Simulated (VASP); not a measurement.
# CeO2 (Fm-3m) in VASP: a series of runs

CeO2 is run at these levels: PBE; tasks: single point.

All numbers are computed with VASP 6.6.1; they aren't measurements. Logs are shortened: lines on timing, memory, paths and dates and some standing lists are left out, and cuts for length are marked.

### Step 1. The cell of the first run

Symmetry: Fm-3m, No. 225, cubic system. The conventional cell has a = 5.407 Å, b = 5.407 Å, c = 5.407 Å, α = 90.00°, β = 90.00°, γ = 90.00°. Ce (site symmetry m-3m) has 8 O at 2.34 Å within 3.1 Å. Within 3.1 Å of O (site symmetry -43m) lie 4 Ce at 2.34 Å and 6 O at 2.70 Å.

### Step 2. Single point, PBE, collinear spin, ferromagnetic start

Contents of INCAR:

```
SYSTEM = CeO2
PREC = Accurate ; ENCUT = 600
EDIFF = 1E-6 ; ISMEAR = 0
SIGMA = 0.02 ; LREAL = .False.
LASPH = .True. ; NELM = 200
ALGO = Normal ; ISIF = 2
LWAVE = .False. ; LCHARG = .False.
ISPIN = 2 ; MAGMOM = 1 0 0
LORBIT = 11 ; LMAXMIX = 6
GGA = PE ; NBANDS = 23
GGA_COMPAT = .False.
```

Contents of KPOINTS:

```
Automatic mesh
0
Gamma
  9 9 9
  0 0 0
```

Contents of POSCAR:

```
CeO2
1.0
    0.0000000000      2.7036500000      2.7036500000
    2.7036500000      0.0000000000      2.7036500000
    2.7036500000      2.7036500000      0.0000000000
Ce O
1 2
Direct
    0.0000000000      0.0000000000      0.0000000000
    0.7500000000      0.7500000000      0.7500000000
    0.2500000000      0.2500000000      0.2500000000
```

Potentials or basis: VASP PAW PBE potentials, release 64 (Ce, O).

Started as:

```
$ cat potpaw_PBE.64/Ce/POTCAR potpaw_PBE.64/O/POTCAR > POTCAR
$ mpirun -np 1 vasp_std > vasp.out
```

OUTCAR:

```text
SYSTEM = CeO2
   PREC = Accurate
   ENCUT = 600
   EDIFF = 1E-6
   ISMEAR = 0
   LREAL = .False.
   LASPH = .True.
   NELM = 200
   ISIF = 2
   ISPIN = 2
   LORBIT = 11
   GGA = PE

 ion  position               nearest neighbor table
   1  0.000  0.000  0.000-   2 2.34   2 2.34   2 2.34   2 2.34   3 2.34   3 2.34   3 2.34   3 2.34

   2  0.750  0.750  0.750-   1 2.34   1 2.34   1 2.34   1 2.34
   3  0.250  0.250  0.250-   1 2.34   1 2.34   1 2.34   1 2.34

  LATTYP: Found a face centered cubic cell.
 ALAT       =     5.4073000000

  Lattice vectors:

 A1 = (   0.0000000000,   2.7036500000,   2.7036500000)
 A2 = (   2.7036500000,   0.0000000000,   2.7036500000)
 A3 = (   2.7036500000,   2.7036500000,   0.0000000000)

Analysis of symmetry for initial positions (statically):
=====================================================================
 Subroutine PRICEL returns:
 Original cell was already a primitive cell.

 Routine SETGRP: Setting up the symmetry group for a
 face centered cubic supercell.

 Subroutine GETGRP returns: Found 48 space group operations
 (whereof 48 operations were pure point group operations)
 out of a pool of 48 trial point group operations.

The static configuration has the point symmetry O_h .

Analysis of symmetry for dynamics (positions and initial velocities):
=====================================================================
 Subroutine PRICEL returns:
 Original cell was already a primitive cell.

 Routine SETGRP: Setting up the symmetry group for a
 face centered cubic supercell.

 Subroutine GETGRP returns: Found 48 space group operations
 (whereof 48 operations were pure point group operations)
 out of a pool of 48 trial point group operations.

The dynamic configuration has the point symmetry O_h .

Analysis of structural, dynamic, and magnetic symmetry:
=====================================================================
 Subroutine PRICEL returns:
 Original cell was already a primitive cell.

 Routine SETGRP: Setting up the symmetry group for a
 face centered cubic supercell.

 Subroutine GETGRP returns: Found 48 space group operations
 (whereof 48 operations were pure point group operations)
 out of a pool of 48 trial point group operations.

[... 118 lines left out ...]
   EFERMI_NEDOS =   21; number of points for ismear=-14 and -15
   IALGO  =     38    algorithm
   IMIX   =      4    mixing-type and parameters
     AMIX     =   0.40;   BMIX     =  1.00
     AMIX_MAG =   1.60;   BMIX_MAG =  1.00
  volume/ion in A,a.u.               =      13.18        88.91
  Fermi-wavevector in a.u.,A,eV,Ry     =   1.386282  2.619692 26.147357  1.921777
  Thomas-Fermi vector in A             =   2.510612
   LORBIT       =     11    0 simple, 1 ext, 2 COOP (PROOUT), +10 PAW based schemes
   GGA     = PE    functional components
   LHFCALC =     F    Hartree Fock is set to
   AEXX    =    0.0000 exact exchange contribution
   IVDW    =     0    specifies the selected vdW correction
   LEPSILON=     F    determine dielectric tensor
   LRPA    =     F    only Hartree local field effects (RPA)
 spin polarized calculation
 Gauss-broadening in eV      SIGMA  =   0.02
  energy-cutoff  :      600.00
  volume of cell :       39.53
 maximum number of plane-waves:      1363
   NGX = 15   NGY = 15   NGZ = 15

 number of electron      23.9999997 magnetization       0.0000751

 number of electron      23.9999997 magnetization      -0.0000268

 Free energy of the ion-electron system (eV)
  ---------------------------------------------------
  ext. energy  EPLUGINS =         0.00000000
  ---------------------------------------------------
  free energy    TOTEN  =       -26.21080357 eV

  energy without entropy =      -26.21080357  energy(sigma->0) =      -26.21080357

 E-fermi :   5.4194     XC(G=0): -11.3368

 val. band max:        5.3226755947   @ k =  -0.3333   0.2222   0.0000
 cond. band min:       7.3425434113   @ k =  -0.4444   0.1111   0.0000
 fundamental gap:      2.0198678166
 Fermi energy:         5.4194439446

 spin component 1

 k-point     1 :       0.0000    0.0000    0.0000
  band No.  band energies     occupation
      1     -27.0505      1.00000
      2     -10.9735      1.00000
      3     -10.0276      1.00000
      4      -9.1927      1.00000
      5      -9.1927      1.00000
      6      -9.1927      1.00000
[... 613 lines left out ...]
     22      13.8898      0.00000
     23      16.0419      0.00000

 [... further k-points ...]

 spin component 2

 k-point     1 :       0.0000    0.0000    0.0000
  band No.  band energies     occupation
      1     -27.0505      1.00000
      2     -10.9734      1.00000
      3     -10.0275      1.00000
      4      -9.1926      1.00000
      5      -9.1926      1.00000
      6      -9.1926      1.00000
[... 613 lines left out ...]
     22      13.8899      0.00000
     23      16.0420      0.00000

 [... further k-points ...]
[... 5 lines left out ...]
  --------------------------------------------------------------------------------------
  -------------------------------------------------------------------------------------
  Total        1.4250806      1.4250806      1.4250806      0.0000000     -0.0000000     -0.0000000
  in kB       57.7655108     57.7655108     57.7655108      0.0000000     -0.0000000     -0.0000000
  external PRESSURE =      57.7655108 kB  Pullay stress =       0.0000000 kB

 VOLUME and BASIS-vectors are now :
 -----------------------------------------------------------------------------
  energy-cutoff  :      600.00
  volume of cell :       39.53
      direct lattice vectors                 reciprocal lattice vectors
     0.000000000  2.703650000  2.703650000    -0.184935180  0.184935180  0.184935180
     2.703650000  0.000000000  2.703650000     0.184935180 -0.184935180  0.184935180
     2.703650000  2.703650000  0.000000000     0.184935180  0.184935180 -0.184935180

 POSITION                                       TOTAL-FORCE (eV/Angst)
 -----------------------------------------------------------------------------------
      0.00000      0.00000      0.00000         0.000000      0.000000      0.000000
      4.05548      4.05548      4.05548        -0.000000     -0.000000      0.000000
      1.35183      1.35183      1.35183         0.000000      0.000000     -0.000000
 -----------------------------------------------------------------------------------
    total drift:                                0.000000     -0.000000      0.000000

  FREE ENERGIE OF THE ION-ELECTRON SYSTEM (eV)
  ---------------------------------------------------
  free  energy   TOTEN  =       -26.2108035721 eV

  energy  without entropy=      -26.2108035721  energy(sigma->0) =      -26.21080357

 total charge

# of ion       s       p       d       f       tot
--------------------------------------------------
    1        2.024   5.809   0.898   0.965   9.696
    2        1.574   3.446   0.000   0.000   5.020
    3        1.574   3.446   0.000   0.000   5.020
--------------------------------------------------
tot          5.172  12.701   0.898   0.965  19.736

 magnetization (x)

# of ion       s       p       d       f       tot
--------------------------------------------------
    1        0.000   0.000  -0.000  -0.000   0.000
    2        0.000   0.000   0.000   0.000   0.000
    3        0.000   0.000   0.000   0.000   0.000
--------------------------------------------------
tot          0.000   0.000  -0.000  -0.000   0.000
```

OSZICAR:

```text
N       E                     dE             d eps       ncg     rms          rms(c)
DAV:   1     0.228883423161E+03    0.22888E+03   -0.11692E+04  3332   0.150E+03
DAV:   2    -0.166109341713E+01   -0.23054E+03   -0.17966E+03  3582   0.280E+02
[... 13 lines left out ...]
DAV:  16    -0.262108240477E+02    0.40130E-03   -0.74499E-04  3938   0.359E-01    0.705E-02
DAV:  17    -0.262108040294E+02    0.20018E-04   -0.18454E-04  4616   0.754E-02    0.818E-02
DAV:  18    -0.262108065066E+02   -0.24772E-05   -0.59143E-06  4579   0.173E-02    0.519E-02
DAV:  19    -0.262108050121E+02    0.14945E-05   -0.81370E-06  3686   0.351E-02    0.187E-02
DAV:  20    -0.262108038676E+02    0.11445E-05   -0.17886E-06  3171   0.184E-02    0.125E-02
DAV:  21    -0.262108035721E+02    0.29553E-06   -0.27496E-07  2100   0.498E-03
   1 F= -.26210804E+02 E0= -.26210804E+02  d E =-.259191E-13  mag=    -0.0000
```

stdout:

```text
POSCAR found type information on POSCAR CeO
 POSCAR found :  2 types and       3 ions
 scaLAPACK will be used
 LDA part: xc-table for (Slater+PW92), standard interpolation
 POSCAR, INCAR and KPOINTS ok, starting setup
 FFT: planning ... GRIDC
 FFT: planning ... GRID_SOFT
 FFT: planning ... GRID
 WAVECAR not read
 entering main loop
```

Run time: 2.8 min. Hardware: 1 thread of Intel Xeon 8259CL, shared host; peak memory 0.25 GiB.

What came out:

* Free energy: -26.2108 eV
* Pressure: 5.8 GPa
* Band gap on the k mesh: 2.02 eV, indirect (least direct gap 2.08 eV)
* Net moment: 0.00 μB per cell
* Valence electrons inside the program's atomic spheres: Ce 9.70; O 5.02

Levels at points of the mesh, in eV from the valence-band top:
Spin up:
| k point | band 9 | band 10 | band 11 | band 12 | band 13 | band 14 | band 15 | band 16 |
| --- | --- | --- | --- | --- | --- | --- | --- | --- |
| (0.00, 0.00, 0.00) | -3.85 | -0.58 | -0.58 | -0.58 | 2.33 | 2.33 | 2.33 | 2.58 |
Spin down:
| k point | band 10 | band 11 | band 12 | band 13 | band 14 | band 15 |
| --- | --- | --- | --- | --- | --- | --- |
| (0.00, 0.00, 0.00) | -0.58 | -0.58 | -0.58 | 2.33 | 2.33 | 2.33 |

Caveat: the magnetic or orbital state may not be the lowest; spin-orbit coupling is left out, which moves the levels of the heavy elements; without U or exact exchange the f levels are misplaced, which can shift volumes. The state reached can hang on the start; a lower one may exist.

### Step 3. Single point, PBE, collinear spin, ferromagnetic start

Contents of INCAR:

```
SYSTEM = CeO2
  PREC = Accurate
  ENCUT = 600
  EDIFF = 1E-6
  ISMEAR = 0
  SIGMA = 0.020999999999999998
  LREAL = .FALSE.
  LASPH = .TRUE.
  NELM = 200
  ALGO = Normal
  ISIF = 2
  LWAVE = .FALSE.
  LCHARG = .FALSE.
  ISPIN = 2
  MAGMOM = 1 0 0
  LORBIT = 11
  LMAXMIX = 6
  GGA = PE
  NBANDS = 23
  GGA_COMPAT = .FALSE.
```

Contents of KPOINTS:

```
Automatic mesh
0
G
  9 9 9
  0 0 0
```

POSCAR is that of step 2.

Potentials or basis: VASP PAW PBE potentials, release 64 (Ce, O).

Started as:

```
$ cat potpaw_PBE.64/Ce/POTCAR potpaw_PBE.64/O/POTCAR > POTCAR
$ mpirun -np 1 vasp_std > vasp.out
```

OUTCAR:

```text
SYSTEM = CeO2
   PREC = Accurate
   ENCUT = 600
   EDIFF = 1E-6
   ISMEAR = 0
   LREAL = .FALSE.
   LASPH = .TRUE.
   NELM = 200
   ISIF = 2
   ISPIN = 2
   LORBIT = 11
   GGA = PE

 ion  position               nearest neighbor table
   1  0.000  0.000  0.000-   2 2.34   2 2.34   2 2.34   2 2.34   3 2.34   3 2.34   3 2.34   3 2.34

   2  0.750  0.750  0.750-   1 2.34   1 2.34   1 2.34   1 2.34
   3  0.250  0.250  0.250-   1 2.34   1 2.34   1 2.34   1 2.34
[... 1477 lines left out ...]
  energy-cutoff  :      600.00
  volume of cell :       39.53
      direct lattice vectors                 reciprocal lattice vectors
     0.000000000  2.703650000  2.703650000    -0.184935180  0.184935180  0.184935180
     2.703650000  0.000000000  2.703650000     0.184935180 -0.184935180  0.184935180
     2.703650000  2.703650000  0.000000000     0.184935180  0.184935180 -0.184935180

 POSITION                                       TOTAL-FORCE (eV/Angst)
 -----------------------------------------------------------------------------------
      0.00000      0.00000      0.00000         0.000000      0.000000      0.000000
      4.05548      4.05548      4.05548        -0.000000     -0.000000     -0.000000
      1.35183      1.35183      1.35183         0.000000      0.000000      0.000000
 -----------------------------------------------------------------------------------
    total drift:                                0.000000     -0.000000      0.000000

  FREE ENERGIE OF THE ION-ELECTRON SYSTEM (eV)
  ---------------------------------------------------
  free  energy   TOTEN  =       -26.2108035704 eV

  energy  without entropy=      -26.2108035704  energy(sigma->0) =      -26.21080357

 total charge

# of ion       s       p       d       f       tot
--------------------------------------------------
    1        2.024   5.809   0.898   0.965   9.696
    2        1.574   3.446   0.000   0.000   5.020
    3        1.574   3.446   0.000   0.000   5.020
--------------------------------------------------
tot          5.172  12.701   0.898   0.965  19.736

 magnetization (x)

# of ion       s       p       d       f       tot
--------------------------------------------------
    1        0.000   0.000  -0.000  -0.000   0.000
    2        0.000   0.000   0.000   0.000   0.000
    3        0.000   0.000   0.000   0.000   0.000
--------------------------------------------------
tot          0.000   0.000  -0.000  -0.000   0.000
```

OSZICAR:

```text
N       E                     dE             d eps       ncg     rms          rms(c)
DAV:   1     0.228883412321E+03    0.22888E+03   -0.11692E+04  3332   0.150E+03
DAV:   2    -0.166109341713E+01   -0.23054E+03   -0.17966E+03  3582   0.280E+02
[... 13 lines left out ...]
DAV:  16    -0.262108240956E+02    0.40106E-03   -0.74433E-04  3938   0.359E-01    0.705E-02
DAV:  17    -0.262108040375E+02    0.20058E-04   -0.18434E-04  4616   0.754E-02    0.818E-02
DAV:  18    -0.262108064777E+02   -0.24402E-05   -0.59096E-06  4579   0.173E-02    0.520E-02
DAV:  19    -0.262108050008E+02    0.14769E-05   -0.80531E-06  3686   0.349E-02    0.187E-02
DAV:  20    -0.262108038567E+02    0.11441E-05   -0.17510E-06  3164   0.182E-02    0.124E-02
DAV:  21    -0.262108035704E+02    0.28633E-06   -0.27160E-07  2114   0.480E-03
   1 F= -.26210804E+02 E0= -.26210804E+02  d E =-.242674E-12  mag=    -0.0000
```

stdout:

```text
POSCAR found type information on POSCAR CeO
 POSCAR found :  2 types and       3 ions
 scaLAPACK will be used
 LDA part: xc-table for (Slater+PW92), standard interpolation
 POSCAR, INCAR and KPOINTS ok, starting setup
 FFT: planning ... GRIDC
 FFT: planning ... GRID_SOFT
 FFT: planning ... GRID
 WAVECAR not read
 entering main loop
```

It took 2.6 min on 1 thread of Intel Xeon 8259CL, shared host; peak memory 0.25 GiB.

Results:

```
Free energy                                           : -26.2108 eV
Pressure                                              : 5.8 GPa
Band gap on the k mesh                                : 2.02 eV, indirect (least direct gap 2.08 eV)
Net moment                                            : 0.00 μB per cell
Valence electrons inside the program's atomic spheres : Ce 9.70; O 5.02
```

Levels at points of the mesh, in eV from the valence-band top:
Spin up:
```csv
k point,band 9,band 10,band 11,band 12,band 13,band 14,band 15,band 16
"(0.00, 0.00, 0.00)",-3.85,-0.58,-0.58,-0.58,2.33,2.33,2.33,2.58
```
Spin down:
```tsv
k point	band 8	band 9	band 10	band 11	band 12	band 13	band 14	band 15	band 16	band 17
(0.00, 0.00, 0.00)	-3.85	-3.85	-0.58	-0.58	-0.58	2.33	2.33	2.33	2.58	2.99
```

Caveat: the magnetic or orbital state may not be the lowest; spin-orbit coupling is left out, which moves the levels of the heavy elements; without U or exact exchange the f levels are misplaced, which can shift volumes. A k mesh can miss the band edges.
